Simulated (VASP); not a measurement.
# KP2Ru2 (I4/mmm) in VASP: a series of runs

Runs on KP2Ru2. Level: PBEsol. Tasks: single point.

All numbers are computed with VASP 6.6.1; they aren't measurements. Logs are shortened: lines on timing, memory, paths and dates and some standing lists are left out, and cuts for length are marked.

## (1) The cell of the first run

Symmetry: I4/mmm, No. 139, tetragonal system. Conventional cell: a = 4.040 Å, b = 4.040 Å, c = 13.145 Å, α = 90.00°, β = 90.00°, γ = 90.00°. Within 4.7 Å of K (site symmetry 4/mmm) lie 10 P at 3.60 to 4.39 Å and 8 Ru at 3.86 Å and 4 K at 4.04 Å. P (site symmetry 4mm) has 4 Ru at 2.30 Å within 3.0 Å. Within 3.0 Å of Ru (site symmetry -4m2) lie 4 P at 2.30 Å and 4 Ru at 2.86 Å.

## (2) Single point, PBEsol (21.46 Å³/atom)

INCAR

```
SYSTEM = KP2Ru2
PREC = Accurate ; ENCUT = 520
EDIFF = 1E-7 ; ISMEAR = 0
SIGMA = 0.1 ; LREAL = .False.
LASPH = .True. ; NELM = 80
ALGO = Normal ; ISIF = 2
LWAVE = .False. ; LCHARG = .False.
GGA = PS ; NBANDS = 32
```

KPOINTS

```
Automatic mesh
0
Gamma
  12 12 12
  0 0 0
```

POSCAR

```
KP2Ru2
1.0
   -2.0201922318      2.0201922318      6.5723895484
    2.0201922318     -2.0201922318      6.5723895484
    2.0201922318      2.0201922318     -6.5723895484
K P Ru
1 2 2
Direct
    0.0000000000      0.0000000000      0.0000000000
    0.3338149724      0.3338149724      0.0000000000
    0.6661850276      0.6661850276      0.0000000000
    0.7500000000      0.2500000000      0.5000000000
    0.2500000000      0.7500000000      0.5000000000
```

Potentials or basis: VASP PAW PBE potentials, release 64 (K_sv, P, Ru_pv).

Run with:

```console
$ cat potpaw_PBE.64/K_sv/POTCAR potpaw_PBE.64/P/POTCAR potpaw_PBE.64/Ru_pv/POTCAR > POTCAR
$ mpirun -np 1 vasp_std > vasp.out
```

OUTCAR:

```text
SYSTEM = KP2Ru2
   PREC = Accurate
   ENCUT = 520
   EDIFF = 1E-7
   ISMEAR = 0
   LREAL = .False.
   LASPH = .True.
   NELM = 80
   ISIF = 2
   GGA = PS

 ion  position               nearest neighbor table
   1  0.000  0.000  0.000-
   2  0.334  0.334  0.000-   4 2.30   5 2.30   5 2.30   4 2.30
   3  0.666  0.666  0.000-   5 2.30   4 2.30   4 2.30   5 2.30
   4  0.750  0.250  0.500-   2 2.30   3 2.30   2 2.30   3 2.30   5 2.86   5 2.86   5 2.86   5 2.86

   5  0.250  0.750  0.500-   2 2.30   3 2.30   2 2.30   3 2.30   4 2.86   4 2.86   4 2.86   4 2.86

  LATTYP: Found a body centered tetragonal cell.
 ALAT       =     4.0403844636
 C/A-ratio  =     3.2533485898

  Lattice vectors:

 A1 = (  -2.0201922318,   2.0201922318,   6.5723895484)
 A2 = (   2.0201922318,  -2.0201922318,   6.5723895484)
 A3 = (   2.0201922318,   2.0201922318,  -6.5723895484)

Analysis of symmetry for initial positions (statically):
=====================================================================
 Subroutine PRICEL returns:
 Original cell was already a primitive cell.

 Routine SETGRP: Setting up the symmetry group for a
 body centered tetragonal supercell.

 Subroutine GETGRP returns: Found 16 space group operations
 (whereof 16 operations were pure point group operations)
 out of a pool of 16 trial point group operations.

The static configuration has the point symmetry D_4h.

Analysis of symmetry for dynamics (positions and initial velocities):
=====================================================================
 Subroutine PRICEL returns:
 Original cell was already a primitive cell.

 Routine SETGRP: Setting up the symmetry group for a
 body centered tetragonal supercell.

 Subroutine GETGRP returns: Found 16 space group operations
 (whereof 16 operations were pure point group operations)
 out of a pool of 16 trial point group operations.

The dynamic configuration has the point symmetry D_4h.

 Subroutine INISYM returns: Found 16 space group operations
 (whereof 16 operations are pure point group operations),
 and found     1 'primitive' translations

----------------------------------------------------------------------------------------

                                     Primitive cell

  volume of cell :     107.2923

  direct lattice vectors                    reciprocal lattice vectors
    -2.020192232  2.020192232  6.572389548     0.000000000  0.247501199  0.076075832
     2.020192232 -2.020192232  6.572389548     0.247501199  0.000000000  0.076075832
     2.020192232  2.020192232 -6.572389548     0.247501199  0.247501199  0.000000000

  length of vectors
     7.166495495  7.166495495  7.166495495     0.258929287  0.258929287  0.350019553

  position of ions in fractional coordinates (direct lattice)
     0.000000000  0.000000000  0.000000000
     0.333814972  0.333814972  0.000000000
     0.666185028  0.666185028  0.000000000
     0.750000000  0.250000000  0.500000000
     0.250000000  0.750000000  0.500000000

  ion indices of the primitive-cell ions
   primitive index   ion index
                 1           1
                 2           2
                 3           3
                 4           4
                 5           5

----------------------------------------------------------------------------------------

 KPOINTS: Automatic mesh

Automatic generation of k-mesh.
 Grid dimensions read from file:
 generate k-points for:   12   12   12

 Generating k-lattice:

  Cartesian coordinates                     Fractional coordinates (reciprocal lattice)
     0.000000000  0.020625100  0.006339653     0.083333333  0.000000000  0.000000000
     0.020625100  0.000000000  0.006339653     0.000000000  0.083333333  0.000000000
     0.020625100  0.020625100  0.000000000     0.000000000  0.000000000  0.083333333

  Length of vectors
     0.021577441  0.021577441  0.029168296

  Shift w.r.t. Gamma in fractional coordinates (k-lattice)
     0.000000000  0.000000000  0.000000000

 Subroutine IBZKPT returns following result:
 ===========================================

 Found    163 irreducible k-points:

 Following reciprocal coordinates:
            Coordinates               Weight
  0.000000  0.000000  0.000000      1.000000
  0.083333 -0.000000  0.000000      8.000000
  0.166667  0.000000 -0.000000      8.000000
  0.250000  0.000000  0.000000      8.000000
  0.333333  0.000000 -0.000000      8.000000
  0.416667  0.000000 -0.000000      8.000000
[... 16 lines left out ...]
  0.500000  0.166667 -0.000000     16.000000
 -0.416667  0.166667  0.000000     16.000000
 [... further k-points ...]
   k-points           NKPTS =    163   k-points in BZ     NKDIM =    163   number of bands    NBANDS=     32
   number of dos      NEDOS =    301   number of ions     NIONS =      5
   total plane-waves  NPLWV = 157464
   dimension x,y,z NGX =    54 NGY =   54 NGZ =   54
   dimension x,y,z NGXF=   108 NGYF=  108 NGZF=  108
   ions per type =               1   2   2
   NGX,Y,Z   is equivalent  to a cutoff of  12.53, 12.53, 12.53 a.u.
   NGXF,Y,Z  is equivalent  to a cutoff of  25.05, 25.05, 25.05 a.u.
 SYSTEM =  KP2Ru2
   PREC   = accura    normal or accurate (medium, high low for compatibility)
   ISTART =      0    job   : 0-new  1-cont  2-samecut
   ICHARG =      2    charge: 1-file 2-atom 10-const
   ISPIN  =      1    spin polarized calculation?
   LNONCOLLINEAR =      F non collinear calculations
   LSORBIT =      F    spin-orbit coupling
   LASPH  =      T    aspherical Exc in radial PAW
   ENCUT  =  520.0 eV  38.22 Ry    6.18 a.u.  13.32 13.32 13.32*2*pi/ulx,y,z
   NELM   =     80;   NELMIN=  2; NELMDL= -5     # of ELM steps
   EDIFF  = 0.1E-06   stopping-criterion for ELM
   LREAL  =      F    real-space projection
   EDIFFG = 0.1E-05   stopping-criterion for IOM
   NSW    =      0    number of steps for IOM
   IBRION =     -1    ionic relax: 0-MD 1-quasi-New 2-CG
   NFREE  =      0    steps in history (QN), initial steepest desc. (CG)
   ISIF   =      2    stress and relaxation
   ISYM   =      2    0-nonsym 1-usesym 2-fastsym
   POTIM  = 0.5000    time-step for ionic-motion
   TEBEG  =    0.0;   TEEND  =   0.0 temperature during run
   PSTRESS=    0.0 pullay stress
   NELECT =      47.0000    total number of electrons
   NUPDOWN=      -1.0000    fix difference up-down
   EMIN   =  10.00;   EMAX   =-10.00  energy-range for DOS
   EFERMI =   0.00;   METHOD = LEGACY
   ISMEAR =     0;   SIGMA  =   0.10  broadening in eV -4-tet -1-fermi 0-gaus
   EFERMI_NEDOS =   21; number of points for ismear=-14 and -15
   IALGO  =     38    algorithm
   IMIX   =      4    mixing-type and parameters
     AMIX     =   0.40;   BMIX     =  1.00
     AMIX_MAG =   1.60;   BMIX_MAG =  1.00
  volume/ion in A,a.u.               =      21.46       144.81
  Fermi-wavevector in a.u.,A,eV,Ry     =   1.243325  2.349543 21.032651  1.545856
  Thomas-Fermi vector in A             =   2.377640
   LORBIT       =      0    0 simple, 1 ext, 2 COOP (PROOUT), +10 PAW based schemes
   GGA     = PS    functional components
   LHFCALC =     F    Hartree Fock is set to
   AEXX    =    0.0000 exact exchange contribution
   IVDW    =     0    specifies the selected vdW correction
   LEPSILON=     F    determine dielectric tensor
   LRPA    =     F    only Hartree local field effects (RPA)
 non-spin polarized calculation
 Gauss-broadening in eV      SIGMA  =   0.10
  energy-cutoff  :      520.00
  volume of cell :      107.29
 maximum number of plane-waves:      2928
 NGX is ok and might be reduce to    54
   NGX = 27   NGY = 27   NGZ = 27

 number of electron      47.0000003 magnetization

 Free energy of the ion-electron system (eV)
  ---------------------------------------------------
  ext. energy  EPLUGINS =         0.00000000
  ---------------------------------------------------
  free energy    TOTEN  =       -36.01222693 eV

  energy without entropy =      -36.00183246  energy(sigma->0) =      -36.00702969

 E-fermi :   5.1913     XC(G=0):  -9.9380

 val. band max:        5.1872335282   @ k =  -0.1667  -0.3333   0.1667
 cond. band min:       5.1920382126   @ k =   0.2500   0.2500   0.0000
 fundamental gap:      0.0048046844
 Fermi energy:         5.1912855455

 k-point     1 :       0.0000    0.0000    0.0000
  band No.  band energies     occupation
      1     -37.4071      2.00000
      2     -37.4071      2.00000
      3     -37.1113      2.00000
      4     -37.1113      2.00000
      5     -36.9911      2.00000
      6     -36.9162      2.00000
[... 24 lines left out ...]
     31      11.1019      0.00000
     32      11.1850      0.00000

 k-point     2 :       0.0833   -0.0000    0.0000
  band No.  band energies     occupation
      1     -37.4028      2.00000
      2     -37.4022      2.00000
      3     -37.1171      2.00000
      4     -37.1165      2.00000
      5     -36.9897      2.00000
      6     -36.9174      2.00000
[... 24 lines left out ...]
     31      11.1102      0.00000
     32      11.1509      0.00000

 k-point     3 :       0.1667    0.0000   -0.0000
  band No.  band energies     occupation
      1     -37.3899      2.00000
      2     -37.3876      2.00000
      3     -37.1339      2.00000
      4     -37.1315      2.00000
      5     -36.9858      2.00000
      6     -36.9209      2.00000
[... 24 lines left out ...]
     31      10.9804      0.00000
     32      11.1456      0.00000

 k-point     4 :       0.2500    0.0000    0.0000
  band No.  band energies     occupation
      1     -37.3691      2.00000
      2     -37.3644      2.00000
      3     -37.1601      2.00000
      4     -37.1553      2.00000
      5     -36.9796      2.00000
      6     -36.9266      2.00000
[... 24 lines left out ...]
     31      10.7699      0.00000
     32      11.1760      0.00000

 k-point     5 :       0.3333    0.0000   -0.0000
  band No.  band energies     occupation
      1     -37.3411      2.00000
      2     -37.3341      2.00000
      3     -37.1934      2.00000
      4     -37.1862      2.00000
      5     -36.9716      2.00000
      6     -36.9342      2.00000
[... 584 lines left out ...]
     31      11.1093      0.00000
     32      11.6030      0.00000

 k-point    22 :       0.4167    0.1667    0.0000
  band No.  band energies     occupation
      1     -37.3892      2.00000
      2     -37.3238      2.00000
      3     -37.2078      2.00000
      4     -37.1408      2.00000
      5     -36.9608      2.00000
      6     -36.9441      2.00000
[... 24 lines left out ...]
     31      11.1119      0.00000
     32      11.5208      0.00000

 k-point    23 :       0.5000    0.1667   -0.0000
  band No.  band energies     occupation
      1     -37.3601      2.00000
      2     -37.3601      2.00000
      3     -37.1714      2.00000
      4     -37.1714      2.00000
      5     -36.9524      2.00000
      6     -36.9524      2.00000
[... 24 lines left out ...]
     31      11.0497      0.00000
     32      11.4607      0.00000

 k-point    24 :      -0.4167    0.1667    0.0000
  band No.  band energies     occupation
      1     -37.3892      2.00000
      2     -37.3238      2.00000
      3     -37.2078      2.00000
      4     -37.1408      2.00000
      5     -36.9608      2.00000
      6     -36.9441      2.00000
[... 24 lines left out ...]
     31      11.1517      0.00000
     32      11.4649      0.00000

 [... further k-points ...]

------------------------ aborting loop because EDIFF is reached ----------------------------------------

  FORCE on cell =-STRESS in cart. coord.  units (eV):
  Direction    XX          YY          ZZ          XY          YZ          ZX
  --------------------------------------------------------------------------------------
  -------------------------------------------------------------------------------------
  Total       -1.9818761     -1.9818761     -2.0134598      0.0000000      0.0000000      0.0000000
  in kB      -29.5950033    -29.5950033    -30.0666370      0.0000000      0.0000000      0.0000000
  external PRESSURE =     -29.7522145 kB  Pullay stress =       0.0000000 kB

 VOLUME and BASIS-vectors are now :
 -----------------------------------------------------------------------------
  energy-cutoff  :      520.00
  volume of cell :      107.29
      direct lattice vectors                 reciprocal lattice vectors
    -2.020192232  2.020192232  6.572389548     0.000000000  0.247501199  0.076075832
     2.020192232 -2.020192232  6.572389548     0.247501199  0.000000000  0.076075832
     2.020192232  2.020192232 -6.572389548     0.247501199  0.247501199  0.000000000

 POSITION                                       TOTAL-FORCE (eV/Angst)
 -----------------------------------------------------------------------------------
      0.00000      0.00000      0.00000         0.000000      0.000000      0.000000
      0.00000      0.00000      4.38792        -0.000000     -0.000000      0.023244
      0.00000      0.00000      8.75686         0.000000      0.000000     -0.023244
     -0.00000      2.02019      3.28619         0.000000      0.000000      0.000000
      2.02019     -0.00000      3.28619         0.000000      0.000000      0.000000
 -----------------------------------------------------------------------------------
    total drift:                               -0.000000      0.000000      0.000000

  FREE ENERGIE OF THE ION-ELECTRON SYSTEM (eV)
  ---------------------------------------------------
  free  energy   TOTEN  =       -36.0122269255 eV

  energy  without entropy=      -36.0018324599  energy(sigma->0) =      -36.00702969
```

It took 10 min on 1 thread of Intel Xeon 6975P-C (Granite Rapids), shared host; peak memory 0.73 GiB.

Results:

* Free energy: -36.0122 eV
* Pressure: -3.0 GPa
* Largest force: 0.023 eV/Å
* Band gap on the k mesh: zero (an odd number of electrons rules out a gap without spin polarisation)

Forces in eV/Å, atoms in the order of the input:
```
K    0.000  0.000  0.000
P    0.000  0.000  0.023
P    0.000  0.000 -0.023
Ru   0.000  0.000  0.000
Ru   0.000  0.000  0.000
```

Levels at points of the mesh, in eV from the Fermi level:
| k point | band 22 | band 23 | band 24 | band 25 | band 26 | band 27 |
| --- | --- | --- | --- | --- | --- | --- |
| (0.00, 0.00, 0.00) | 0.10 | 0.60 | 0.60 | 1.48 | 2.49 | 3.83 |
| (0.50, 0.00, 0.00) | -1.99 | -0.70 | -0.50 | 2.39 | 2.75 | 3.01 |
| (0.50, 0.50, 0.00) | -1.08 | -0.64 | -0.64 | -0.12 | -0.07 | 1.76 |
| (0.50, 0.50, 0.50) | 0.65 | 0.65 | 0.93 | 1.45 | 1.48 | 4.18 |

Caveat: the PAW data sets were made with another functional, which shifts forces and pressure a little.

## (3) Single point, PBEsol (18.92 Å³/atom)

This run uses another cell than the first one, of 18.92 Å³/atom.

INCAR

```
ALGO = Normal
EDIFF = 1E-7
ENCUT = 520
GGA = PS
ISIF = 2
ISMEAR = 0
LASPH = T
LCHARG = F
LREAL = F
LWAVE = F
NBANDS = 32
NELM = 80
PREC = Accurate
SIGMA = 0.1
```

KPOINTS

```
k-points
0
Gamma
  12 12 12
```

POSCAR

```
KP2Ru2
1.0
   -1.9955838624      1.9955838624      5.9394710860
    1.9955838624     -1.9955838624      5.9394710860
    1.9955838624      1.9955838624     -5.9394710860
K P Ru
1 2 2
Direct
    0.0000000000      0.0000000000      0.0000000000
    0.3445831691      0.3445831691      0.0000000000
    0.6554168309      0.6554168309      0.0000000000
    0.7500000000      0.2500000000      0.5000000000
    0.2500000000      0.7500000000      0.5000000000
```

Potentials or basis: VASP PAW PBE potentials, release 64 (K_sv, P, Ru_pv).

Run with:

```console
$ cat potpaw_PBE.64/K_sv/POTCAR potpaw_PBE.64/P/POTCAR potpaw_PBE.64/Ru_pv/POTCAR > POTCAR
$ mpirun -np 1 vasp_std > vasp.out
```

Run time: 9.1 min. Hardware: 1 thread of Intel Xeon 6975P-C (Granite Rapids), shared host; peak memory 0.66 GiB.

It converged, with:

```yaml
Free_energy: -36.0949 eV
Pressure: 1.3 GPa
Largest_force: 0.013 eV/Å
Band_gap_on_the_k_mesh: zero (an odd number of electrons rules out a gap without spin polarisation)
```

Forces on the atoms (eV/Å):
```
K    0.000  0.000  0.000
P    0.000  0.000  0.013
P    0.000  0.000 -0.013
Ru   0.000  0.000  0.000
Ru   0.000  0.000  0.000
```

Levels at points of the mesh, in eV from the Fermi level:
```tsv
k point	band 21	band 22	band 23	band 24	band 25	band 26	band 27	band 28
(0.00, 0.00, 0.00)	-0.17	-0.06	0.60	0.60	1.66	3.33	3.65	4.05
(0.50, 0.00, 0.00)	-2.04	-2.00	-0.83	-0.42	2.59	2.83	2.87	3.48
(0.50, 0.50, 0.00)	-2.34	-0.74	-0.62	-0.61	-0.17	-0.14	1.94	1.99
(0.50, 0.50, 0.50)	-0.16	0.70	0.70	1.23	1.52	1.66	4.41	4.41
```

Caveat: the PAW data sets were made with another functional, which shifts forces and pressure a little.
